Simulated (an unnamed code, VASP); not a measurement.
# Cross-check of AlP between VASP and the unnamed code

One calculation is typed for both programs; each brings its own data sets and cutoff. How far apart do they land? The cell comes out of the VASP series on this material, whose earlier steps may have relaxed, scaled or displaced it; both programs get it as it stands.

Main program and level: unnamed code; plane waves, with VASP 6.6.1 beside it; relaxation of cell and atoms at LDA and relaxation of cell and atoms at PBE.

**1. Set-up**

It takes space group F-43m (No. 216, cubic). Conventional cell: a = 5.435 Å, b = 5.435 Å, c = 5.435 Å, α = 90.00°, β = 90.00°, γ = 90.00°. Nearest to P lie 4 Al at 2.35 Å. Nearest to Al lie 4 P at 2.35 Å. Farther neighbours are not listed.

Structure file:

```
P Al
1.0
     0.00000    2.71756    2.71756
     2.71756    0.00000    2.71756
     2.71756    2.71756    0.00000
P Al
1 1
Direct
  0.25000 0.25000 0.25000
  0.00000 0.00000 0.00000
```

**2. VASP: relaxation of cell and atoms, LDA**

The relaxed volume is the usual yardstick between codes: its relative difference is about their pressure difference at one cell divided by the bulk modulus.

Lines of VASP's logs that name or quote its potential files are left out.

The input, INCAR:

```
SYSTEM = AlP
PREC = Accurate
ENCUT = 450
EDIFF = 1E-06
NELM = 100
ISMEAR = 0
SIGMA = 0.03
LREAL = .FALSE.
ALGO = Normal
GGA = CA
NBANDS = 10
LORBIT = 11
LWAVE = .FALSE.
LCHARG = .FALSE.
KPAR = 8
IBRION = 2
NSW = 50
ISIF = 3
EDIFFG = -0.006
```

The input, POSCAR:

```
AlP
1.0
    0.0000000000      2.7175615063      2.7175615063
    2.7175615063      0.0000000000      2.7175615063
    2.7175615063      2.7175615063      0.0000000000
P Al
1 1
Direct
    0.2500000000      0.2500000000      0.2500000000
    0.0000000000      0.0000000000      0.0000000000
```

The input, KPOINTS:

```
Automatic mesh
0
Gamma
8 8 8
0 0 0
```

PAW data sets: P and Al (LDA family, release 64).

Launch:

```sh
$ mpirun -np 8 vasp_std
```

Numbers of over 12 decimals in the logs are rounded to 6 here.

Output:

```text
[banner, memory and clock lines left out]
running    8 mpi-ranks, on    1 nodes
 distrk:  each k-point on    1 cores,    8 groups
 distr:  one band on    1 cores,    1 groups

 POSCAR found type information on POSCAR P Al
 POSCAR found :  2 types and       2 ions
|                                                                             |
|           W    W    AA    RRRRR   N    N  II  N    N   GGGG   !!!           |
|           W    W   A  A   R    R  NN   N  II  NN   N  G    G  !!!           |
|           W    W  A    A  R    R  N N  N  II  N N  N  G       !!!           |
|           W WW W  AAAAAA  RRRRR   N  N N  II  N  N N  G  GGG   !            |
|           WW  WW  A    A  R   R   N   NN  II  N   NN  G    G                |
|           W    W  A    A  R    R  N    N  II  N    N   GGGG   !!!           |
|                                                                             |
|     For optimal performance we recommend to set                             |
|       NCORE = 2 up to number-of-cores-per-socket                            |
|     NCORE specifies how many cores store one orbital (NPAR=cpu/NCORE).      |
|     This setting can greatly improve the performance of VASP for DFT.       |
|     The default, NCORE=1 might be grossly inefficient on modern             |
|     multi-core architectures or massively parallel machines. Do your        |
|     Unfortunately you need to use the default for GW and RPA                |
|     calculations (for HF NCORE is supported but not extensively tested      |
|     yet).                                                                   |
|                                                                             |

 LDA part: xc-table for (Slater(with rela. corr.)+CA(PZ))
 , standard interpolation
 POSCAR, INCAR and KPOINTS ok, starting setup
 FFT: planning ... GRIDC
 FFT: planning ... GRID_SOFT
 FFT: planning ... GRID
 WAVECAR not read
 entering main loop
       N       E                     dE             d eps       ncg     rms          rms(c)
DAV:   1     0.935886833099E+01    0.93589E+01   -0.29063E+03   588   0.541E+02
DAV:   2    -0.110669957119E+02   -0.20426E+02   -0.19728E+02   804   0.883E+01
DAV:   3    -0.118436919301E+02   -0.77670E+00   -0.77561E+00   736   0.173E+01
DAV:   4    -0.118494459062E+02   -0.57540E-02   -0.57533E-02   748   0.180E+00
DAV:   5    -0.118494963971E+02   -0.50491E-04   -0.50490E-04   698   0.147E-01    0.470E+00
DAV:   6    -0.114832046981E+02    0.36629E+00   -0.73019E-01   644   0.337E+00    0.293E+00
DAV:   7    -0.114174389025E+02    0.65766E-01   -0.23288E-01   728   0.204E+00    0.146E+00
DAV:   8    -0.114123686258E+02    0.50703E-02   -0.17803E-02   626   0.660E-01    0.187E-01
DAV:   9    -0.114122070148E+02    0.16161E-03   -0.11867E-03   632   0.185E-01    0.574E-02
DAV:  10    -0.114122205140E+02   -0.13499E-04   -0.41905E-05   680   0.365E-02    0.171E-02
DAV:  11    -0.114122225311E+02   -0.20171E-05   -0.45096E-06   668   0.122E-02    0.130E-02
DAV:  12    -0.114122222984E+02    0.23270E-06   -0.14452E-06   342   0.528E-03
   1 F= -.11412222E+02 E0= -.11412222E+02  d E =-.114122E+02
 curvature:   0.00 expect dE= 0.000E+00 dE for cont linesearch  0.000E+00
 trial: gam= 0.00000 g(F)=  0.154E-48 g(S)=  0.233E-06 ort = 0.000E+00 (trialstep = 0.100E+01)
 search vector abs. value=  0.233E-06
 reached required accuracy - stopping structural energy minimisation
```

OUTCAR, selected parts (step 2):

```text
ion  position               nearest neighbor table
   1  0.250  0.250  0.250-   2 2.35   2 2.35   2 2.35   2 2.35
   2  0.000  0.000  0.000-   1 2.35   1 2.35   1 2.35   1 2.35

  LATTYP: Found a face centered cubic cell.
 ALAT       =     5.4351230126

 Subroutine GETGRP returns: Found 24 space group operations
 (whereof 24 operations were pure point group operations)

The static configuration has the point symmetry T_d .

 Found     29 irreducible k-points:

   k-points           NKPTS =     29   k-points in BZ     NKDIM =     29   number of bands    NBANDS=     10

   dimension x,y,z NGX =    28 NGY =   28 NGZ =   28
   dimension x,y,z NGXF=    56 NGYF=   56 NGZF=   56

   ENCUT  =  450.0 eV  33.07 Ry    5.75 a.u.   6.65  6.65  6.65*2*pi/ulx,y,z

   NELECT =       8.0000    total number of electrons

 k-points in reciprocal lattice and weights: Automatic mesh
   0.00000000  0.00000000  0.00000000       0.002
   0.12500000  0.00000000  0.00000000       0.016
   0.25000000  0.00000000  0.00000000       0.016
   0.37500000  0.00000000  0.00000000       0.016
   0.50000000  0.00000000  0.00000000       0.008
   0.12500000  0.12500000  0.00000000       0.012
   0.25000000  0.12500000  0.00000000       0.047
   0.37500000  0.12500000  0.00000000       0.047
   0.50000000  0.12500000  0.00000000       0.047
[...]
-0.37500000  0.50000000  0.12500000       0.023
  -0.25000000  0.50000000  0.25000000       0.012

 average (electrostatic) potential at core
       1 -83.6262       2 -73.1287

 E-fermi :   4.7555

 k-point     1 :       0.0000    0.0000    0.0000
  band No.  band energies     occupation
      1      -7.0071      2.00000
      2       4.5773      2.00000
      3       4.5773      2.00000
      4       4.5773      2.00000
      5       7.8129      0.00000
      6       9.0685      0.00000
      7       9.0685      0.00000
      8       9.0685      0.00000
      9      13.4055      0.00000
    ...

 k-point     2 :       0.1250    0.0000    0.0000
  band No.  band energies     occupation
      1      -6.8310      2.00000
      2       3.3260      2.00000
      3       4.4253      2.00000
      4       4.4253      2.00000
      5       8.2188      0.00000
      6       9.3564      0.00000
      7       9.3564      0.00000
      8       9.6069      0.00000
      9      12.8885      0.00000
    ...

 k-point     3 :       0.2500    0.0000    0.0000
  band No.  band energies     occupation
      1      -6.3341      2.00000
      2       1.3425      2.00000
      3       4.1255      2.00000
      4       4.1255      2.00000
      5       7.8162      0.00000
      6       9.6604      0.00000
      7       9.6604      0.00000
      8      11.4466      0.00000
      9      12.8565      0.00000
    ...

  Total       -0.0017946     -0.0017946     -0.0017946     -0.0000000     -0.0000000      0.0000000
  in kB       -0.0716310     -0.0716310     -0.0716310     -0.0000000     -0.0000000      0.0000000
  external PRESSURE =      -0.0716310 kB  Pullay stress =       0.0000000 kB

  energy-cutoff  :      450.00
  volume of cell :       40.14
      direct lattice vectors                 reciprocal lattice vectors
     0.000000000  2.717561506  2.717561506    -0.183988476  0.183988476  0.183988476
     2.717561506  0.000000000  2.717561506     0.183988476 -0.183988476  0.183988476
     2.717561506  2.717561506  0.000000000     0.183988476  0.183988476 -0.183988476

 POSITION                                       TOTAL-FORCE (eV/Angst)
 -----------------------------------------------------------------------------------
      1.35878      1.35878      1.35878        -0.000000     -0.000000     -0.000000
      0.00000      0.00000      0.00000         0.000000      0.000000      0.000000
 -----------------------------------------------------------------------------------
    total drift:                               -0.000000     -0.000000     -0.000000

  FREE ENERGIE OF THE ION-ELECTRON SYSTEM (eV)
  ---------------------------------------------------
  free  energy   TOTEN  =       -11.4122222984 eV

  energy  without entropy=      -11.4122222984  energy(sigma->0) =      -11.41222230

 reached required accuracy - stopping structural energy minimisation

 total charge
# of ion       s       p       d       tot
------------------------------------------
    1        1.015   1.603   0.000   2.617
    2        0.404   0.399   0.000   0.803
--------------------------------------------------
tot          1.419   2.001   0.000   3.420

[... 3 further parts left out ...]
```

The run keeps the 24 symmetry operations of its start, so it cannot find a distortion of lower symmetry.

**3. The unnamed code: relaxation of cell and atoms, LDA**

The unnamed code runs on its default PAW (the set named soft_2) files.

The same cell, functional (in two slightly different forms), mesh and smearing now go to the unnamed code, which takes its cutoff from its data sets.

The input, input.yaml:

```yaml
crystal:
  lattice:
    - [0.0, 2.7175615063, 2.7175615063]
    - [2.7175615063, 0.0, 2.7175615063]
    - [2.7175615063, 2.7175615063, 0.0]
  atoms:
    - { symbol: P, position: [0.25, 0.25, 0.25] }
    - { symbol: Al, position: [0.0, 0.0, 0.0] }
hamiltonian:
  xc: lda
  pseudopotentials: { kind: paw }
kpoints:
  mp_grid: { grid: [8, 8, 8] }
scf:
  occupations: { method: gaussian, width: 0.03 }
relax:
  f_tol: 0.01
  max_steps: 60
  cell: { stress_tol: 0.05 }
output:
  forces: true
  stress: true
```

Launch:

```sh
$ dft run input.yaml --threads 4 --pin off --max-ram 9216MiB --backend cpu --events-out ev --progress --plain --runs-dir out
```

Output:

```text
Engine: dft, aarch64-unknown-linux-gnu
Pseudopotentials: kind: paw
Pseudopotential: P, paw, valence charge 5, recommended cutoff 420 eV (normal), P.paw
Pseudopotential: Al, paw, valence charge 3, recommended cutoff 420 eV (normal), Al.paw
Functional definition: SPW92
  exchange = slater_x
  correlation = pw_c
Crystal: 2 atoms, lattice volume = 40.139 Å³
Basis set: ecut = 420 eV, 749 PW (Γ)
Bands: 8, of which v1, the nominal top of the filled ones, is band 4 counted from 1 (3 counted from 0)
Symmetry: 24 space group operations
Space group: F-43m (ITA 216), of the structure as read, at distance tolerance 3.4e-5 Å
k-points: 29 of 512 (time reversal used)
Non-local potential: P, projectors of the file, l = 0: 2, l = 1: 2, l = 2: 2
Non-local potential: Al, projectors of the file, l = 0: 2, l = 1: 2, l = 2: 1
PAW form: soft (Blöchl's): semilocal exchange-correlation on the pseudo side does not see the compensation charge
PAW frozen core: P, regenerated for the run's functional, and the local potential with it (the file was generated under x = pbe(κ = 0.804, μ = 0.219515), c = pbe(β = 0.066725))
PAW frozen core: Al, regenerated for the run's functional, and the local potential with it (the file was generated under x = pbe(κ = 0.804, μ = 0.219515), c = pbe(β = 0.066725))
PAW one-centre angular grid: P, 110 points (default); XC on 64 Gauss nodes
PAW one-centre angular grid: Al, 110 points (default); XC on 64 Gauss nodes
Initial density: superposition of atomic densities (neutral atoms: chi_scale 0, normalization atom), corrected by the library's trained network
Initial wavefunctions: pseudopotential atomic-orbital guess
Functional: x = slater, c = lda
SCF iter   1: F=—  HF=-1240.043631 eV  |F-HF|=—  |Δ(HF+E_count)|=         —  Δρ=4.29e-3  dr2=7.32e-3  ethr=1.77e-3  ⟨swp⟩=6.4  Hψ=2248  notcnv=0
preconditioner: auto → none  [insulator: Δε(μ)=1.385 eV  Ē_g=9.932 eV  σ=0.030 eV  W_gap=1.00  n_scr=8 (ndim 8)  ℏωp=16.6 eV  f_vac=0.000  D(μ)=0.00/eV (n_scr^D=0)  ε∞_Penn≈3.8]
SCF iter   2: F=—  HF=-1240.041527 eV  |F-HF|=—  |Δ(HF+E_count)|=   2.10e-3  Δρ=1.93e-3  dr2=8.99e-4  ethr=9.15e-5  ⟨swp⟩=2.5  Hψ=638  notcnv=0
SCF iter   3: F=—  HF=-1240.041341 eV  |F-HF|=—  |Δ(HF+E_count)|=   1.85e-4  Δρ=4.82e-4  dr2=7.97e-5  ethr=1.12e-5  ⟨swp⟩=1.8  Hψ=294  notcnv=0
SCF iter   4: F=—  HF=-1240.041330 eV  |F-HF|=—  |Δ(HF+E_count)|=   1.18e-5  Δρ=3.23e-5  dr2=3.59e-7  ethr=9.96e-7  ⟨swp⟩=2.0  Hψ=324  notcnv=0
iter 5 did not close the SCF: its close was put off for the readings that it lacked (scf_convergence_deferred on its scf_iter line)
SCF iter   5: F=-1240.041329 eV  HF=-1240.041329 eV  |F-HF|=7.74e-9  |Δ(HF+E_count)|=   9.46e-8  Δρ=6.97e-6  dr2=1.58e-8  ethr=4.49e-9  ⟨swp⟩=2.1  Hψ=368  notcnv=0
SCF iter   6: F=-1240.041329 eV  HF=-1240.041329 eV  |F-HF|=1.30e-10  |Δ(HF+E_count)|=   4.80e-9  Δρ=6.15e-7  dr2=2.44e-10  ethr=1.97e-10  ⟨swp⟩=2.6  Hψ=824  notcnv=0
SCF 1 converged in 6 iterations: F = -1240.041329 eV  dr2 = 2.44e-10
  greatest PAW one-centre occupation: 0.777 electrons in one spin orbital (limit 2), on the P atom at site 0 (counted from 0), in its partial waves of l = 0
relax step   1: F+E_penalty+E_count = -1240.04132942 eV  Δ(F+E_penalty+E_count) = +0.000e0 eV  max|allowed force component| = 1.850e-16 eV/Å  Δτ_max = 0.0000 Å  P = -0.059 GPa  Ω = 40.139 Å³  (6 SCF iters, dr2 threshold 1.00e-7 eV, accepted)
[...]
relax step   2: F+E_penalty+E_count = -1240.04133961 eV  Δ(F+E_penalty+E_count) = -1.020e-5 eV  max|allowed force component| = 4.857e-17 eV/Å  Δτ_max = 0.0000 Å  P = -0.016 GPa  Ω = 40.120 Å³  energy of the carried Pulay correction = +5.714e-6 eV  (3 SCF iters, dr2 threshold 8.69e-9 eV, accepted)
[...]
relax step   3: F+E_penalty+E_count = -1240.04133962 eV  Δ(F+E_penalty+E_count) = -4.427e-10 eV  max|allowed force component| = 5.320e-17 eV/Å  Δτ_max = 0.0000 Å  P = -0.016 GPa  Ω = 40.120 Å³  stress off target by 1.58e-2 GPa  SCF on the basis re-selected at this cell (its energy is not comparable with the rows above)  (4 SCF iters)
basis re-selected at this cell: Δ(F+E_penalty+E_count) = -4.427e-10 eV, ΔP = -0.000 GPa vs the last step (what re-selecting the basis moved, of the pressure what is left beyond the Pulay correction that the steps carried, after the strain that the cell walked since its last selection, with what the two solves' SCF thresholds leave and, on support functions, any second-order correction that the steps lacked; it is no  [...]
SCF converged after 4 iterations
Free energy (F): -1240.041340 eV
Harris-Foulkes:  -1240.041340 eV  (|F-HF|=1.14e-12)
Internal energy: -1240.041340 eV  (E = F + TS)
E sigma→0 (E₀):  -1240.041340 eV
Fermi energy:    5.712770 eV
--- Per-component energies (eV) ---
  E_band       = 4.068346
  E_kinetic    = 94.517939
  E_local      = -83.077708  (includes V_loc(G=0)·N_el)
  E_nonlocal   = 46.742333
  E_hartree    = 24.526925
  E_xc         = -100.917104
  E_vxc        = -90.669556  (∫ρ·V_xc dr)
  E_paw        = -983.600471  (= ΣΔE_a)
  E_vpaw       = -12.498512  (= ΣTr[D̂ρ^β])
  E_aug_tail   = -0.000001  (compensation charges beyond the density's cutoff)
  E_ewald      = -238.406321
  E_core_change = 0.173068  (= ΣΔE_core)
  E_smearing   = -0.000000  (= −TS)
  E_closure    = -0.000000  (closes the sum)
  Σ components = -1240.041340   (vs F -1240.041340, Δ=0.00e0)
--- Forces (eV/Å), atoms counted from 1 ---
  atom   1  P     -0.00000000     0.00000000     0.00000000
  atom   2  Al     0.00000000    -0.00000000    -0.00000000
  max |Σ_I F_I| component: 3.47e-17 eV/Å
--- Stress (GPa, compression-positive) ---
       -0.015843       0.000000      -0.000000
        0.000000      -0.015843       0.000000
       -0.000000       0.000000      -0.015843
  P = ⅓ Tr σ = -0.0158 GPa (-0.158 kbar)
--- Relaxed structure (2 steps of the walk, 2 accepted, 1 SCFs on fresh bases) ---
  F+E_penalty+E_count = -1240.04133962 eV   max|allowed force component| = 5.320e-17 eV/Å   (the final SCF, on the basis selected at the relaxed cell)
  cell:  # Å, volume = 40.1199 Å³
    - [0, 2.717127, 2.717127]
    - [2.717127, 0, 2.717127]
    - [2.717127, 2.717127, 0]
  atoms:
    - { symbol: P, position: [0.250000, 0.250000, 0.250000] }
    - { symbol: Al, position: [0, 0, 0] }
```

Wall time 1.1 s (4 threads of Arm Neoverse V1, shared host); peak memory 0.29 GiB; 3.4 s of CPU time.

**4. Side by side**

Known differences besides the PAW data sets themselves: the two LDA forms differ slightly; both relaxations stop at a tolerance, which leaves soft axes loose, and VASP keeps its plane-wave basis; the cutoff is 420 eV in the unnamed code and 450 eV in VASP; the unnamed code makes its cores anew for this functional, VASP keeps those of its LDA data sets; the unnamed code adds a Pulay correction to the stress that steers its cell, VASP none. Total energies have different zeros and are not compared.

Compared:

| quantity | unnamed code | VASP | difference |
| --- | --- | --- | --- |
| volume (Å³) | 40.12 | 40.14 | -0.05 % |
| edge a after relaxation, in the typed setting (Å) | 3.843 | 3.843 | -0.02 % |

The walks stopped with -0.02 GPa left in the unnamed code and -0.01 GPa in VASP; each walk ends within a tolerance, so the volume difference is uncertain by about these residues over the bulk modulus, most in soft cells.

(Continued in part 2 of 2.)

[Lines on the potential files, build, host, timing and source positions are cut from VASP's logs without a mark.]

[Logs are printed without paths, hosts, clocks, repeated set-up lines and the standing remarks that a program may print on its own settings, such as how far it seeks lower states.]

[Hosts, paths, dates, database ids (printed as entryN), source tags and the programs' standing remarks are cut or masked in the printed files.]
